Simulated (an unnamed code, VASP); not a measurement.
# NbB2: VASP beside the unnamed code, part 2 of 2

Aim: how closely do two programs agree when they are given the same cell, functional and k mesh? The cell is taken from a series of runs on this material, whose earlier steps may have relaxed, scaled, displaced or heated it; both programs get it as it stands.

VASP 6.6.1 and the unnamed code.

So far: Starting point; VASP: zone-centre phonons, PBEsol.

## (3) the unnamed code: zone-centre phonons, PBEsol

Level of this step: the unnamed code beside VASP: Kohn-Sham DFT, plane waves, PBEsol (unnamed code).

The unnamed code runs on its default PAW (the set named soft_2) files.

The same cell, functional, mesh and smearing now go to the unnamed code, which takes its cutoff from its data sets.

Input file input.yaml:

```yaml
crystal:
  lattice:
    - [3.086, 0.0, 0.0]
    - [-1.543, 2.6725543961, 0.0]
    - [0.0, 0.0, 3.306]
  atoms:
    - { symbol: Nb, position: [0.0, 0.0, 0.0] }
    - { symbol: B, position: [0.3333333333, 0.6666666667, 0.5] }
    - { symbol: B, position: [0.6666666667, 0.3333333333, 0.5] }
kpoints:
  mp_grid: { grid: [18, 18, 16] }
hamiltonian:
  xc: pbesol
scf:
  occupations: { method: methfessel_paxton, width: 0.2 }
output:
  eigenvalues: true
phonons:
  method: dfpt
  qmesh: [3, 3, 4]
  temperatures: { t_max: 1000, t_step: 50 }
  qpath:
    path:
      - [[0.0, 0.0, 0.0], [0.5, 0.0, 0.0], [0.33333333, 0.33333333, 0.0], [0.0, 0.0, 0.0], [0.0, 0.0, 0.5], [0.5, 0.0, 0.5], [0.33333333, 0.33333333, 0.5], [0.0, 0.0, 0.5]]
      - [[0.5, 0.0, 0.5], [0.5, 0.0, 0.0]]
      - [[0.33333333, 0.33333333, 0.5], [0.33333333, 0.33333333, 0.0]]
    npoints: 10
```

Started as:

```sh
dft run input.yaml --threads 8 --pin off --max-ram 14336MiB --backend cpu --events-out ev --progress --plain --runs-dir out
```

Numbers of over 12 decimals in the logs are rounded to 6 here.

The program printed:

```text
Engine: dft, aarch64-unknown-linux-gnu
Pseudopotentials: kind: paw
Pseudopotential: Nb, paw, valence charge 13, recommended cutoff 420 eV (normal), Nb.paw
Pseudopotential: B, paw, valence charge 3, recommended cutoff 420 eV (normal), B.paw
Functional definition: PBEsol
  exchange = pbesol_x
  correlation = pbesol_c
Crystal: 3 atoms, lattice volume = 27.266 Å³
Basis set: ecut = 420 eV, 551 PW (Γ), exchange–correlation on 48×48×48 points (8 copies of the dense FFT grid, shifted against one another)
Bands: 14, of which v1, the nominal top of the filled ones, is band 10 counted from 1 (9 counted from 0)
Symmetry: 24 space group operations
k-points: 333 of 5184
Non-local potential: Nb, projectors of the file, l = 0: 3, l = 1: 2, l = 2: 2, l = 3: 1
Non-local potential: B, projectors of the file, l = 0: 2, l = 1: 2, l = 2: 1
PAW form: soft (Blöchl's): semilocal exchange-correlation on the pseudo side does not see the compensation charge
PAW frozen core: Nb, regenerated for the run's functional, and the local potential with it (the file was generated under x = pbe(κ = 0.804, μ = 0.219515), c = pbe(β = 0.066725))
PAW frozen core: B, regenerated for the run's functional, and the local potential with it (the file was generated under x = pbe(κ = 0.804, μ = 0.219515), c = pbe(β = 0.066725))
PAW one-centre angular grid: Nb, 590 points (default); XC on 64 Gauss nodes
PAW one-centre angular grid: B, 110 points (default); XC on 64 Gauss nodes
Initial density: superposition of atomic densities (neutral atoms: chi_scale 0, normalization atom), corrected by the library's trained network
Initial wavefunctions: pseudopotential atomic-orbital guess
Functional: x = pbesol(κ = 0.804, μ = 0.123457), c = pbesol(β = 0.046)
SCF iter   1: F=—  HF=-4803.154599 eV  |F-HF|=—  |Δ(HF+E_count)|=         —  Δρ=4.56e-3  dr2=7.69e-3  ethr=1.77e-3  ⟨swp⟩=5.2  Hψ=23674  notcnv=0
preconditioner: auto → none  [metal: Δε(μ)=0.017 eV  Ē_g=9.451 eV  σ=0.200 eV  W_gap=0.07  n_scr=8 (ndim 8)  ℏωp=23.6 eV  f_vac=0.000  D(μ)=0.96/eV (n_scr^D=8)  sad-step TF]
SCF iter   2: F=—  HF=-4803.153548 eV  |F-HF|=—  |Δ(HF+E_count)|=   1.05e-3  S|Δr|=    0.00e0  Δρ=3.18e-3  dr2=4.48e-3  ethr=4.05e-5  ⟨swp⟩=1.2  Hψ=7608  notcnv=0
SCF iter   3: F=—  HF=-4803.152387 eV  |F-HF|=—  |Δ(HF+E_count)|=   1.16e-3  S|Δr|=    0.00e0  Δρ=8.07e-4  dr2=9.82e-5  ethr=2.36e-5  ⟨swp⟩=2.0  Hψ=6244  notcnv=0
SCF iter   4: F=—  HF=-4803.152350 eV  |F-HF|=—  |Δ(HF+E_count)|=   3.73e-5  S|Δr|=    0.00e0  Δρ=1.97e-4  dr2=3.46e-6  ethr=5.17e-7  ⟨swp⟩=2.0  Hψ=7730  notcnv=0
SCF iter   5: F=—  HF=-4803.152350 eV  |F-HF|=—  |Δ(HF+E_count)|=   1.89e-7  S|Δr|=    0.00e0  Δρ=3.19e-5  dr2=2.04e-7  ethr=1.82e-8  ⟨swp⟩=2.0  Hψ=6053  notcnv=0
SCF iter   6: F=—  HF=-4803.152350 eV  |F-HF|=—  |Δ(HF+E_count)|=   1.29e-7  S|Δr|=    0.00e0  Δρ=1.05e-5  dr2=1.53e-8  ethr=1.07e-9  ⟨swp⟩=2.5  Hψ=7581  notcnv=0
SCF iter   7: F=—  HF=-4803.152350 eV  |F-HF|=—  |Δ(HF+E_count)|=   6.83e-9  S|Δr|=    0.00e0  Δρ=6.59e-7  dr2=4.18e-11  ethr=8.05e-11  ⟨swp⟩=2.0  Hψ=7747  notcnv=0
SCF iter   8: F=-4803.152350 eV  HF=-4803.152350 eV  |F-HF|=0.00e0  |Δ(HF+E_count)|=  4.55e-12  S|Δr|=    0.00e0  Δρ=4.54e-8  dr2=1.96e-13  ethr=1.00e-12  ⟨swp⟩=5.7  Hψ=18586  notcnv=0
SCF 1 converged in 8 iterations: F = -4803.152350 eV  dr2 = 1.96e-13
  greatest PAW one-centre occupation: 0.998 electrons in one spin orbital (limit 2), on the Nb atom at site 0 (counted from 0), in its partial waves of l = 0
phonons: the bands overlap, so this run is a metal and interpolates without the dipole-dipole term. If the crystal is really an insulator or semiconductor, its LO-TO splitting is missing
NSCF: frozen V_eff on 333 k-points
NSCF: frozen V_eff on 819 k-points
DFPT response loops at q = (0, 0, 0) (fractional): preconditioner auto → Kerker (q_TF=auto, 2.569 Å⁻¹) (partly filled bands, converged f_vac=0.000); β = 1.00, the filter's whole step (`scf.mixing.beta` (0.50) is not read by the response loops under this deck's `scf.mixing.preconditioner`; to damp them name `kerker` or `kerker_dos`, under which they read `scf.mixing.beta`, and type it under 1.00, their step now; both keys bind the ground state too); Broyden in place of MSR1
NSCF: frozen V_eff on 2912 k-points
DFPT response loops at q = (0, 0, 0.25) (fractional): mixed as the last ones told, above
NSCF: frozen V_eff on 1638 k-points
DFPT response loops at q = (0, 0, -0.5) (fractional): mixed as the last ones told, above
NSCF: frozen V_eff on 3078 k-points
DFPT response loops at q = (0, 0.333333, 0) (fractional): mixed as the last ones told, above
NSCF: frozen V_eff on 5472 k-points
DFPT response loops at q = (0, 0.333333, 0.25) (fractional): mixed as the last ones told, above
NSCF: frozen V_eff on 3078 k-points
DFPT response loops at q = (0, 0.333333, -0.5) (fractional): mixed as the last ones told, above
NSCF: frozen V_eff on 3078 k-points
DFPT response loops at q = (0.333333, 0.333333, 0) (fractional): mixed as the last ones told, above
NSCF: frozen V_eff on 5472 k-points
DFPT response loops at q = (0.333333, 0.333333, 0.25) (fractional): mixed as the last ones told, above
NSCF: frozen V_eff on 3078 k-points
DFPT response loops at q = (0.333333, 0.333333, -0.5) (fractional): mixed as the last ones told, above
SCF converged after 8 iterations
Stability not checked: this state was not tested for a lower state beside it, because cold or Methfessel-Paxton smearing, or corrected tetrahedra, fill the levels in a way that the test cannot read (fill_not_monotonic; see scf.lower_state_search)
Free energy (F): -4803.152350 eV
Harris-Foulkes:  -4803.152350 eV  (|F-HF|=0.00e0)
Internal energy: -4803.153026 eV  (E = F + TS)
E sigma→0 (E₀):  -4803.152519 eV
Entropy (-TS):   0.000676 eV (0.225 meV/atom)
Fermi energy:    18.692240 eV
--- Per-component energies (eV) ---
  E_band       = -15.127727
  E_kinetic    = 498.768441
  E_local      = -700.333903  (includes V_loc(G=0)·N_el)
  E_nonlocal   = 142.423619
  E_hartree    = 225.463158
  E_xc         = -241.774459
  E_vxc        = -293.104118  (∫ρ·V_xc dr)
  E_paw        = -3168.512000  (= ΣΔE_a)
  E_vpaw       = -113.808086  (= ΣTr[D̂ρ^β])
  E_aug_tail   = 0.000004  (compensation charges beyond the density's cutoff)
  E_ewald      = -1559.406015
  E_core_change = 0.218131  (= ΣΔE_core)
  E_smearing   = 0.000676  (= −TS)
  E_closure    = 0.000000  (closes the sum)
  Σ components = -4803.152350   (vs F -4803.152350, Δ=0.00e0)
--- Band table (eV; the first three rows and the last of 333) ---
  k-point 0: bands = [... 6 lower, 14.3083, 14.3083, 15.4869, 19.9434, 19.9434, 21.8359, 21.8359, 22.9824]
  k-point 1: bands = [... 6 lower, 14.3525, 14.3525, 15.7460, 19.6734, 19.6734, 21.6928, 21.6928, 23.1029]
  k-point 2: bands = [... 6 lower, 14.4850, 14.4850, 16.2520, 19.1002, 19.1002, 21.2936, 21.2936, 23.0862]
  k-point 332: bands = [... 6 lower, 12.4476, 14.3161, 14.3161, 20.9201, 23.3830, 23.3830, 23.8243, 23.8243]
--- Phonons (Γ-DFPT): 4 representative perturbations + reference (Σ response iterations 12) ---
  ASR residual: 3.064e-5 → 0.000e0 eV/Å²; symmetrization residual: 1.286e-6 eV/Å²
  ASR residual per site (eV/Å²): 3.06e-5 8.13e-6 8.13e-6
  Γ frequencies (cm⁻¹): 0.00 0.00 0.00 427.98 427.98 487.14 551.41 816.75 816.75
--- Phonons (arbitrary-q DFPT): 9 irreducible q on the 3×3×4 mesh ---
  q = [0.0000, 0.0000, 0.0000] (star 1, of the zone-centre solve; hermiticity 1.59e-7, symmetrization 4.78e-14): -0.00 -0.00 0.00 427.98 427.98 487.14 551.41 816.75 816.75
  q = [0.0000, 0.0000, 0.2500] (star 2, 4 solved perturbations in 4096 linear systems a pass and spin channel, the states on 1456 of 5184 k-point pairs; hermiticity 1.71e-7, symmetrization 2.61e-13): 124.22 124.22 158.03 421.77 421.77 517.43 534.96 799.73 799.73
  q = [0.0000, 0.0000, -0.5000] (star 1, 4 solved perturbations in 2304 linear systems a pass and spin channel, the states on 819 of 5184 k-point pairs; hermiticity 1.91e-10, symmetrization 9.20e-11): 169.67 169.67 217.79 427.41 427.41 559.57 563.44 799.91 799.91
  q = [0.0000, 0.3333, 0.0000] (star 6, 6 solved perturbations on 1539 of 5184 k-point pairs; hermiticity 1.12e-7, symmetrization 6.18e-12): 171.39 186.61 237.45 489.23 492.76 520.99 622.13 784.37 797.30
  q = [0.0000, 0.3333, 0.2500] (star 12, 6 solved perturbations on 2736 of 5184 k-point pairs; hermiticity 7.29e-8, symmetrization 4.94e-12): 186.46 195.19 238.06 480.32 513.30 541.40 619.27 782.34 793.76
  q = [0.0000, 0.3333, -0.5000] (star 6, 6 solved perturbations on 1539 of 5184 k-point pairs; hermiticity 6.37e-8, symmetrization 5.08e-10): 169.70 186.16 222.22 477.09 522.49 570.99 605.95 793.86 799.79
  q = [0.3333, 0.3333, 0.0000] (star 2, 4 solved perturbations in 4230 linear systems a pass and spin channel, the states on 1539 of 5184 k-point pairs; hermiticity 6.89e-8, symmetrization 2.18e-9): 202.22 232.33 232.33 483.07 483.07 577.71 709.16 709.16 834.80
  q = [0.3333, 0.3333, 0.2500] (star 4, 4 solved perturbations in 7520 linear systems a pass and spin channel, the states on 2736 of 5184 k-point pairs; hermiticity 1.39e-7, symmetrization 2.21e-8): 208.94 230.47 230.47 533.64 533.64 589.83 696.84 696.84 810.04
  q = [0.3333, 0.3333, -0.5000] (star 2, 4 solved perturbations in 4230 linear systems a pass and spin channel, the states on 1539 of 5184 k-point pairs; hermiticity 6.35e-8, symmetrization 5.35e-9): 163.78 234.14 234.14 571.65 571.65 605.14 672.33 672.33 784.99
  sum rule: each row above includes the acoustic sum rule's correction from the zone centre's row sums; it moved no ω² by more than (0.45 cm⁻¹)²
  mesh force constants: q→R imaginary residual 0.00e0; ASR residual 3.064e-5 → 0.000e0 eV/Å²; symmetrization residual 2.132e-14 eV/Å²
  interpolated dispersion: 93 rows × 9 modes
  density of states and harmonic sums: on the 24×24×20 q-mesh, interpolated from the force constants of a 3×3×4 supercell (no non-analytic term)
  largest difference from the sums on the solved wave vectors: F 1.55e-2 eV, S 2.27e-5 and C_V 7.16e-6 eV/K
  zero-point energy: 0.268390 eV/cell   skipped modes (ω ≤ 0): 3   left out of the sums: 2.89e-5 of the cell's modes: C_V's classical limit lies that fraction below 3 k_B per atom; for a crystal, a wire or a layer, F and S can be off by more, and a phonons.interpolated_qmesh denser along its periods is the remedy for the sampling
```

Elapsed: 8.5 min, on 8 threads of Arm Neoverse N1, shared host; peak memory 2.8 GiB.

## (4) Comparison

Known differences besides the potentials themselves: VASP's run holds the zone centre alone; the cutoff is 420 eV in the unnamed code and 500 eV in VASP; the unnamed code makes its cores anew for this functional, VASP keeps those of its PBE data sets. Total energies have different zeros and are not compared.

Compared:

| quantity | unnamed code | VASP | difference |
| --- | --- | --- | --- |
| optical mode 1 to 2 (cm⁻¹) | 428.0 | 428.3 | -0.08 % |
| optical mode 3 (cm⁻¹) | 487.1 | 488.3 | -0.23 % |
| optical mode 4 (cm⁻¹) | 551.4 | 551.2 | +0.03 % |
| optical mode 5 to 6 (cm⁻¹) | 816.8 | 820.6 | -0.47 % |

Modes are paired by rising frequency, not by their patterns, so a pair may set unlike modes beside each other; they are those without the splitting of longitudinal modes.

## (5) What came out

| Quantity | Value |
| --- | --- |
| r.m.s. difference of the optical zone-centre modes, each program's sorted by frequency (zone-centre phonons, PBEsol) | 2.3 cm⁻¹ |

What this shows: The r.m.s. difference of the optical zone-centre modes, each program's sorted by frequency is 2.3 cm⁻¹ (zone-centre phonons, PBEsol). How closely two codes agree says nothing of how well the functional describes the real material.

[Lines on the potential files, build, host, timing and source positions are cut from VASP's logs without a mark.]

[Logs are printed without paths, hosts, clocks, repeated set-up lines and the standing remarks that a program may print on its own settings, such as how far it seeks lower states.]

[Hosts, paths, dates, database ids (printed as entryN), source tags and the programs' standing remarks are cut or masked in the printed files.]

[VASP runs that did not converge can be left out without a line of their own.]
